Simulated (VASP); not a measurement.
**VGe3: a set of VASP runs**

Several runs on VGe3, each with its own level, job or cell. The steps: reference run, relaxing cell and atoms (r2SCAN + D4, cell compressed, through ASE), density of states (r2SCAN + rVV10) and full relaxation (RPBE + D3 + SOC, atoms displaced, through ASE), changed input. Left out of this account: 1 further run (ase bfgs: it ended without a result to show). The start is a cell from a database of measured crystal structures.

Method: PBE, spin-polarised from a ferromagnetic start; plane waves and PAW (Ge_d, V_sv), in the first sound run; inputs show where later runs differ, in VASP 6.6.1.

The database entry behind the starting cell is an old determination (1944), so it need not match the best structure at ambient conditions.

### Step 1. The structure

It takes space group Pm-3n (No. 223, cubic). Conventional cell: a = 4.768 Å, b = 4.768 Å, c = 4.768 Å, α = 90.00°, β = 90.00°, γ = 90.00°. Nearest to Ge lie 2 Ge at 2.38 Å and 4 V at 2.67 Å. V has 12 Ge at 2.67 Å nearest. Farther neighbours are not listed.

Coordinates:

```cif
data_structure
_symmetry_space_group_name_H-M 'Pm-3n'
_symmetry_Int_Tables_number 223
_cell_length_a 4.7680
_cell_length_b 4.7680
_cell_length_c 4.7680
_cell_angle_alpha 90.000
_cell_angle_beta 90.000
_cell_angle_gamma 90.000
_cell_volume 108.39
loop_
_atom_site_label
_atom_site_type_symbol
_atom_site_symmetry_multiplicity
_atom_site_Wyckoff_symbol
_atom_site_fract_x
_atom_site_fract_y
_atom_site_fract_z
_atom_site_occupancy
Ge1 Ge 6 c 0.00000 0.50000 0.25000 1
V1 V 2 a 0.50000 0.50000 0.50000 1
```

### Step 2. Reference run

A single point writes out density, ELF and potential. PBE, the usual starting point, adds the gradient of the density.

Contents of INCAR:

```
SYSTEM = VGe3
PREC = Accurate
ENCUT = 410
EDIFF = 1E-06
NELM = 100
ISMEAR = -1
SIGMA = 0.05
LREAL = .FALSE.
ALGO = Normal
GGA = PE
NBANDS = 72
ISPIN = 2
MAGMOM = 0 0 0 0 0 0 2 2
LMAXMIX = 4
LORBIT = 11
LWAVE = .FALSE.
LCHARG = .TRUE.
ISIF = 2
LELF = .TRUE.
LVHAR = .TRUE.
```

Contents of POSCAR:

```
VGe3
1.0
    4.7680000000      0.0000000000      0.0000000000
    0.0000000000      4.7680000000      0.0000000000
    0.0000000000      0.0000000000      4.7680000000
Ge V
6 2
Direct
    0.0000000000      0.5000000000      0.2500000000
    0.0000000000      0.5000000000      0.7500000000
    0.5000000000      0.2500000000      0.0000000000
    0.7500000000      0.0000000000      0.5000000000
    0.5000000000      0.7500000000      0.0000000000
    0.2500000000      0.0000000000      0.5000000000
    0.5000000000      0.5000000000      0.5000000000
    0.0000000000      0.0000000000      0.0000000000
```

Contents of KPOINTS:

```
Automatic mesh
0
Gamma
6 6 6
0 0 0
```

The projector-augmented-wave data sets are Ge_d and V_sv (PBE family, release 64).

Launch:

```
$ mpirun -np 4 vasp_std
```

Log:

```text
[banner, memory and clock lines left out]
running    4 mpi-ranks, on    1 nodes
 distrk:  each k-point on    4 cores,    1 groups
 distr:  one band on    1 cores,    4 groups

 POSCAR found type information on POSCAR GeV
 POSCAR found :  2 types and       8 ions
 LDA part: xc-table for (Slater+PW92), standard interpolation
 POSCAR, INCAR and KPOINTS ok, starting setup
 FFT: planning ... GRIDC
 FFT: planning ... GRID_SOFT
 FFT: planning ... GRID
 WAVECAR not read
 entering main loop
       N       E                     dE             d eps       ncg     rms          rms(c)
DAV:   1     0.134677555359E+04    0.13468E+04   -0.39019E+04  7464   0.385E+03
DAV:   2     0.215305070295E+03   -0.11315E+04   -0.10753E+04  5848   0.999E+02
DAV:   3    -0.245433338562E+02   -0.23985E+03   -0.23019E+03  5880   0.258E+02
DAV:   4    -0.441434172701E+02   -0.19600E+02   -0.19064E+02  6856   0.797E+01
DAV:   5    -0.446849114433E+02   -0.54149E+00   -0.53989E+00  6400   0.161E+01    0.293E+01
DAV:   6    -0.487696692082E+02   -0.40848E+01   -0.28792E+01  6112   0.266E+01    0.254E+01
DAV:   7    -0.421327070191E+02    0.66370E+01   -0.25974E+01  6088   0.285E+01    0.119E+01
DAV:   8    -0.415824601799E+02    0.55025E+00   -0.19007E+00  6032   0.570E+00    0.483E+00
DAV:   9    -0.415950507783E+02   -0.12591E-01   -0.14395E-01  6472   0.153E+00    0.213E+00
DAV:  10    -0.416107754794E+02   -0.15725E-01   -0.29698E-02  6296   0.717E-01    0.705E-01
DAV:  11    -0.416140863311E+02   -0.33109E-02   -0.74466E-03  6480   0.507E-01    0.150E-01
DAV:  12    -0.416142298830E+02   -0.14355E-03   -0.82325E-04  6336   0.147E-01    0.676E-02
DAV:  13    -0.416142750021E+02   -0.45119E-04   -0.71997E-05  6336   0.426E-02    0.340E-02
DAV:  14    -0.416142840909E+02   -0.90889E-05   -0.65592E-06  5728   0.139E-02    0.143E-02
DAV:  15    -0.416142854002E+02   -0.13092E-05   -0.22842E-06  4912   0.102E-02    0.454E-03
DAV:  16    -0.416142853081E+02    0.92085E-07   -0.31917E-07  3208   0.309E-03
   1 F= -.41614285E+02 E0= -.41593806E+02  d E =-.409579E-01  mag=     2.5786
```

Wall time 73 s (4 MPI ranks of AMD EPYC 7R43, shared host); peak memory 0.54 GiB; 4.8 min of CPU time.

Lines that name or quote the potential files are left out of all logs, and their timing lines are given in words.

Parts of OUTCAR (step 2):

```text
ion  position               nearest neighbor table
   1  0.000  0.500  0.250-   2 2.38   2 2.38   8 2.67   7 2.67   8 2.67   7 2.67   4 2.92   5 2.92
                             4 2.92   6 2.92   6 2.92   3 2.92   5 2.92   3 2.92
   2  0.000  0.500  0.750-   1 2.38   1 2.38   8 2.67   7 2.67   8 2.67   7 2.67   4 2.92   5 2.92
                             4 2.92   6 2.92   6 2.92   3 2.92   5 2.92   3 2.92
   3  0.500  0.250  0.000-   5 2.38   5 2.38   8 2.67   7 2.67   7 2.67   8 2.67   4 2.92   4 2.92
                             6 2.92   1 2.92   6 2.92   1 2.92   2 2.92   2 2.92
   4  0.750  0.000  0.500-   6 2.38   6 2.38   8 2.67   8 2.67   7 2.67   7 2.67   3 2.92   3 2.92
                             5 2.92   5 2.92   1 2.92   2 2.92   1 2.92   2 2.92
   5  0.500  0.750  0.000-   3 2.38   3 2.38   8 2.67   7 2.67   7 2.67   8 2.67   1 2.92   4 2.92
                             6 2.92   4 2.92   6 2.92   1 2.92   2 2.92   2 2.92
   6  0.250  0.000  0.500-   4 2.38   4 2.38   8 2.67   8 2.67   7 2.67   7 2.67   3 2.92   3 2.92
                             5 2.92   1 2.92   1 2.92   2 2.92   5 2.92   2 2.92
   7  0.500  0.500  0.500-   1 2.67   2 2.67   3 2.67   4 2.67   5 2.67   6 2.67   3 2.67   5 2.67
                             4 2.67   6 2.67   1 2.67   2 2.67
   8  0.000  0.000  0.000-   1 2.67   2 2.67   3 2.67   4 2.67   5 2.67   6 2.67   4 2.67   6 2.67
                             1 2.67   2 2.67   3 2.67   5 2.67

  LATTYP: Found a simple cubic cell.
 ALAT       =     4.7680000000

 Subroutine GETGRP returns: Found 48 space group operations
 (whereof 24 operations were pure point group operations)

The static configuration has the point symmetry T_h .
 The point group associated with its full space group is O_h .

 Found     20 irreducible k-points:

   k-points           NKPTS =     20   k-points in BZ     NKDIM =     20   number of bands    NBANDS=     72

   dimension x,y,z NGX =    32 NGY =   32 NGZ =   32
   dimension x,y,z NGXF=    64 NGYF=   64 NGZF=   64

   ENCUT  =  410.0 eV  30.13 Ry    5.49 a.u.   7.87  7.87  7.87*2*pi/ulx,y,z

   NELECT =     110.0000    total number of electrons

 k-points in reciprocal lattice and weights: Automatic mesh
   0.00000000  0.00000000  0.00000000       0.005
   0.16666667  0.00000000  0.00000000       0.028
   0.33333333  0.00000000  0.00000000       0.028
   0.50000000  0.00000000  0.00000000       0.014
   0.16666667  0.16666667  0.00000000       0.056
   0.33333333  0.16666667  0.00000000       0.111
   0.50000000  0.16666667  0.00000000       0.056
   0.33333333  0.33333333  0.00000000       0.056
   0.50000000  0.33333333  0.00000000       0.056
[...]
0.50000000  0.50000000  0.33333333       0.028
   0.50000000  0.50000000  0.50000000       0.005

 average (electrostatic) potential at core
       1 -68.8338       2 -68.8338       3 -68.8338       4 -68.8338       5 -68.8338
       6 -68.8338       7 -69.4758       8 -69.4758

 E-fermi :  10.6950

 spin component 1
 k-point     1 :       0.0000    0.0000    0.0000
  band No.  band energies     occupation
    ...
     52       8.2355      1.00000
     53       8.2355      1.00000
     54       9.7279      1.00000
     55       9.7279      1.00000
     56       9.7279      1.00000
     57      11.4716      0.00000
     58      11.4716      0.00000
     59      11.4716      0.00000
     60      12.1502      0.00000
     61      12.1502      0.00000
    ...

 k-point     2 :       0.1667    0.0000    0.0000
  band No.  band energies     occupation
    ...
     53       9.5203      1.00000
     54       9.5461      1.00000
     55       9.8225      1.00000
     56       9.8225      1.00000
     57      10.0969      0.99999
     58      11.2894      0.00001
     59      11.2894      0.00001
     60      12.0862      0.00000
     61      12.1200      0.00000
     62      12.3470      0.00000
    ...

 k-point     3 :       0.3333    0.0000    0.0000
  band No.  band energies     occupation
    ...
     52       9.0656      1.00000
     53       9.9922      1.00000
     54       9.9922      1.00000
     55      10.5589      0.93836
     56      10.5589      0.93836
     57      11.0508      0.00081
     58      11.0508      0.00081
     59      11.1717      0.00007
     60      12.0274      0.00000
     61      12.2485      0.00000
    ...

 k-point     4 :       0.5000    0.0000    0.0000
  band No.  band energies     occupation
    ...
     52       8.4556      1.00000
     53      10.3288      0.99934
     54      10.3288      0.99934
     55      10.3751      0.99834
     56      10.3751      0.99834
     57      11.8363      0.00000
     58      11.8363      0.00000
     59      11.8839      0.00000
     60      11.8839      0.00000
     61      12.9036      0.00000
    ...

 k-point     5 :       0.1667    0.1667    0.0000
  band No.  band energies     occupation
    ...
     53       9.8555      1.00000
     54       9.8737      1.00000
     55       9.9774      1.00000
     56       9.9794      1.00000
     57      10.1924      0.99996
     58      10.7221      0.36787
     59      11.1301      0.00017
     60      12.0579      0.00000
     61      12.0841      0.00000
     62      12.6547      0.00000
    ...

 k-point     6 :       0.3333    0.1667    0.0000
  band No.  band energies     occupation
    ...
     51       8.6249      1.00000
     52       8.8225      1.00000
     53       9.6838      1.00000
     54      10.0373      1.00000
     55      10.0818      1.00000
     56      10.7169      0.39237
     57      10.8227      0.07215
     58      11.1873      0.00005
     59      11.6542      0.00000
     60      12.0700      0.00000
    ...

  Total       19.0437841     19.0437841     19.0437841      0.0000000      0.0000000      0.0000000
  in kB      281.4848934    281.4848934    281.4848934      0.0000000      0.0000000      0.0000000
  external PRESSURE =     281.4848934 kB  Pullay stress =       0.0000000 kB

  energy-cutoff  :      410.00
  volume of cell :      108.39
      direct lattice vectors                 reciprocal lattice vectors
     4.768000000  0.000000000  0.000000000     0.209731544  0.000000000  0.000000000
     0.000000000  4.768000000  0.000000000     0.000000000  0.209731544  0.000000000
     0.000000000  0.000000000  4.768000000     0.000000000  0.000000000  0.209731544

 POSITION                                       TOTAL-FORCE (eV/Angst)
 -----------------------------------------------------------------------------------
      0.00000      2.38400      1.19200         0.000000      0.000000      0.000000
      0.00000      2.38400      3.57600        -0.000000      0.000000     -0.000000
      2.38400      1.19200      0.00000         0.000000     -0.000000      0.000000
      3.57600      0.00000      2.38400        -0.000000      0.000000     -0.000000
      2.38400      3.57600      0.00000        -0.000000      0.000000      0.000000
      1.19200      0.00000      2.38400         0.000000     -0.000000     -0.000000
      2.38400      2.38400      2.38400        -0.000000     -0.000000      0.000000
      0.00000      0.00000      0.00000        -0.000000     -0.000000      0.000000
 -----------------------------------------------------------------------------------
    total drift:                                0.000000     -0.000000      0.000000

  FREE ENERGIE OF THE ION-ELECTRON SYSTEM (eV)
  ---------------------------------------------------
  free  energy   TOTEN  =       -41.6142853081 eV

  energy  without entropy=      -41.5733273850  energy(sigma->0) =      -41.59380635

 total charge
# of ion       s       p       d       tot
------------------------------------------
    1        1.175   1.255  10.115  12.546
    2        1.175   1.255  10.115  12.546
    3        1.175   1.255  10.115  12.546
    4        1.175   1.255  10.115  12.546
    5        1.175   1.255  10.115  12.546
    6        1.175   1.255  10.115  12.546
    7        2.238   6.192   3.259  11.689
    8        2.238   6.192   3.259  11.689
--------------------------------------------------
tot         11.530  19.915  67.209  98.653

 magnetization (x)
# of ion       s       p       d       tot
------------------------------------------
    1       -0.012  -0.002   0.007  -0.007
    2       -0.012  -0.002   0.007  -0.007
    3       -0.012  -0.002   0.007  -0.007
    4       -0.012  -0.002   0.007  -0.007
    5       -0.012  -0.002   0.007  -0.007
    6       -0.012  -0.002   0.007  -0.007
    7        0.017   0.022   1.112   1.151
    8        0.017   0.022   1.112   1.151
--------------------------------------------------
tot         -0.040   0.030   2.268   2.258

[... 6 further parts left out ...]
```

The magnetic state follows from one typed start and may not be the lowest. With spin, VASP writes an ELF for each channel. LASPH is off, so gradient terms of the non-spherical density inside the spheres are left out; for open d or f shells this can shift gaps and moments. At this level the cell is under a pressure of 28.1 GPa, so at these settings it is away from equilibrium.

This step gave:

| Property | Result |
| --- | --- |
| SCF cycles | 16 |
| electrons | 110 |
| bands | 72 |
| irreducible k-points | 20 |
| symmetry operations | 48 |
| free energy (TOTEN) | -41.61 eV |
| energy at zero smearing | -41.59 eV |
| Fermi energy | 10.70 eV |
| pressure | 28.15 GPa |
| moment of the cell, from the last line of the log | 2.579 μB |
| metallic | yes |

Spin moment in the PAW sphere by atom:

```
atom  spin moment in the PAW sphere (μB)
 Ge1                               -0.01
 Ge2                               -0.01
 Ge3                               -0.01
 Ge4                               -0.01
 Ge5                               -0.01
 Ge6                               -0.01
  V7                                1.15
  V8                                1.15
```

Spin density in the ac plane at fractional y = 0.000, with atoms of Ge and V within 0.2 Å of it.

Ten even steps from '_' (0.0 e/Å³) to '@' (1.1 e/Å³), each cell a mean:
```
##==____________________..++
....____________________....
____________________________
____________________________
____________________________
____________________________
____________________________
____________________________
____________________________
____________________________
____________________________
____________________________
==--____________________..==
@@==____________________..##
```
Columns run along a (4.8 Å), rows up along c (4.8 Å). Atoms in or near the plane, at fractional coordinates: Ge at (0.75, 0.50), Ge at (0.25, 0.50), V at (0.00, 0.00).

Valence density in the ac plane at fractional y = 0.000, with atoms of Ge and V within 0.2 Å of it. It is the smooth field of the valence electrons, not physical close to the nuclei.

Values in e/Å³, 14 rows by 14 columns, each cell a mean:
```
11  6  1  0  0  0  0  0  0  0  0  1  3  8
 4  2  1  0  0  0  0  0  0  0  0  0  1  3
 1  0  0  0  0  0  0  0  0  0  0  0  0  1
 0  0  0  0  0  0  0  0  0  0  0  0  0  0
 0  0  1  2  1  1  0  0  0  1  2  2  1  0
 0  1  4  9  7  2  1  0  1  4  9  7  2  1
 1  2  8 16 13  5  1  1  2  8 16 13  5  1
 0  1  6 12 10  3  1  0  1  6 12 10  3  1
 0  1  2  4  3  1  0  0  1  2  4  3  1  0
 0  0  0  1  1  0  0  0  0  0  1  1  0  0
 0  0  0  0  0  0  0  0  0  0  0  0  0  0
 2  1  0  0  0  0  0  0  0  0  0  0  1  1
 8  4  1  0  0  0  0  0  0  0  0  0  2  6
13  8  2  0  0  0  0  0  0  0  0  1  4 11
```
Columns run along a (4.8 Å), rows up along c (4.8 Å). Atoms in or near the plane, at fractional coordinates: Ge at (0.75, 0.50), Ge at (0.25, 0.50), V at (0.00, 0.00).

Electrostatic potential energy in the ac plane at fractional y = 0.000, with atoms of Ge and V within 0.2 Å of it. With pseudopotentials it is smooth inside the atoms' cores, unlike the true potential.

Ten even steps from '_' (-60 eV) to '@' (0 eV), each cell a mean:
```
__..++@@@@@@@@@@@@@@@@%%==__
--++##@@@@@@@@@@@@@@@@@@**==
##%%@@@@@@@@@@@@@@@@@@@@@@%%
@@@@@@@@@@@@@@@@@@@@@@@@@@@@
@@%%**++++##@@@@%%**++++##@@
@@**--..::==%%@@**--..::==%%
%%++..____--##%%++..____--##
@@**::__..--##@@**::__..--##
@@%%++--==**@@@@%%++--==**@@
@@@@%%##%%@@@@@@@@%%##%%@@@@
@@@@@@@@@@@@@@@@@@@@@@@@@@@@
++**%%@@@@@@@@@@@@@@@@@@##++
..--**@@@@@@@@@@@@@@@@%%++..
__..++@@@@@@@@@@@@@@@@##--__
```
Columns run along a (4.8 Å; values clipped at the 3rd and 97th percentile), rows up along c (4.8 Å). Atoms in or near the plane, at fractional coordinates: Ge at (0.75, 0.50), Ge at (0.25, 0.50), V at (0.00, 0.00).

The pressure is 28.15 GPa and the largest force 0.000 eV/Å, so the cell is not at a minimum at these settings.

[end of part 1 of 4]

[Lines on the potential files, build, host, timing and source positions are cut from VASP's logs without a mark.]

[Logs are printed without paths, hosts, clocks, repeated set-up lines and the standing remarks that a program may print on its own settings, such as how far it seeks lower states.]

[Hosts, paths, dates, database ids (printed as entryN), source tags and the programs' standing remarks are cut or masked in the printed files.]

[A measured line is paired with the nearest computed mode of its activity, which favours agreement.]

[In band tables of VASP the shares of atoms and orbitals are scaled to a sum of 1 inside the atoms' spheres.]
